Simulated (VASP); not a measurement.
**InAg under changes of volume**

One of the cells (19.260 Å³/atom); the others are scaled copies at fixed shape and fractional positions:

```
CELL_PARAMETERS angstrom
3.37724 0.00000 0.00000
0.00000 3.37724 0.00000
0.00000 0.00000 3.37724
ATOMIC_POSITIONS crystal
In 0.50000 0.50000 0.50000
Ag 0.00000 0.00000 0.00000
```

The cell comes from a database or a generator and needn't be the stable form of this composition.

```yaml
Program: VASP 6.6.1
Functional: LDA
Potentials_or_basis: VASP PAW LDA potentials, release 64 (In_d, Ag)
Cutoff: 520 eV
k_mesh: 8 × 8 × 8
Occupations: fermi-dirac, width 0.05 eV
Spin: no spin polarisation
```

| volume (Å³/atom) | energy over the lowest point (meV/atom) | pressure (GPa) |
| --- | --- | --- |
| 18.490 | ? | ? |
| 18.875 | 2.41 | 1.8 |
| 19.260 | 0.00 | 0.0 |
| 19.645 | 1.84 | -1.6 |
| 20.030 | 7.41 | -3.0 |

Q: What does the run at 18.490 Å³/atom give?

A: Energy over the lowest point 9.62 meV/atom; pressure 3.8 GPa.

Worked out: A Birch-Murnaghan fit of order 2 (a polynomial in V^(-2/3)) to the other rows has its minimum at 19.28 Å³/atom with B0 = V·E''(V) = 87 GPa. It gives 9.42 meV/atom at 18.490 Å³/atom, against the run's 9.62, and -dE/dV = 3.9 GPa, against 3.8.

Energies are extrapolated to zero smearing.

Timing: 5 timed runs behind this (LDA equation of state; inputs of 2 atoms) took 15 to 16 s of wall time each (median 16 s), on one MPI rank of Intel Xeon Platinum 8375C (Ice Lake). Launch command: `mpirun -np 1 vasp_std > vasp.out`. The hosts were shared with other jobs.
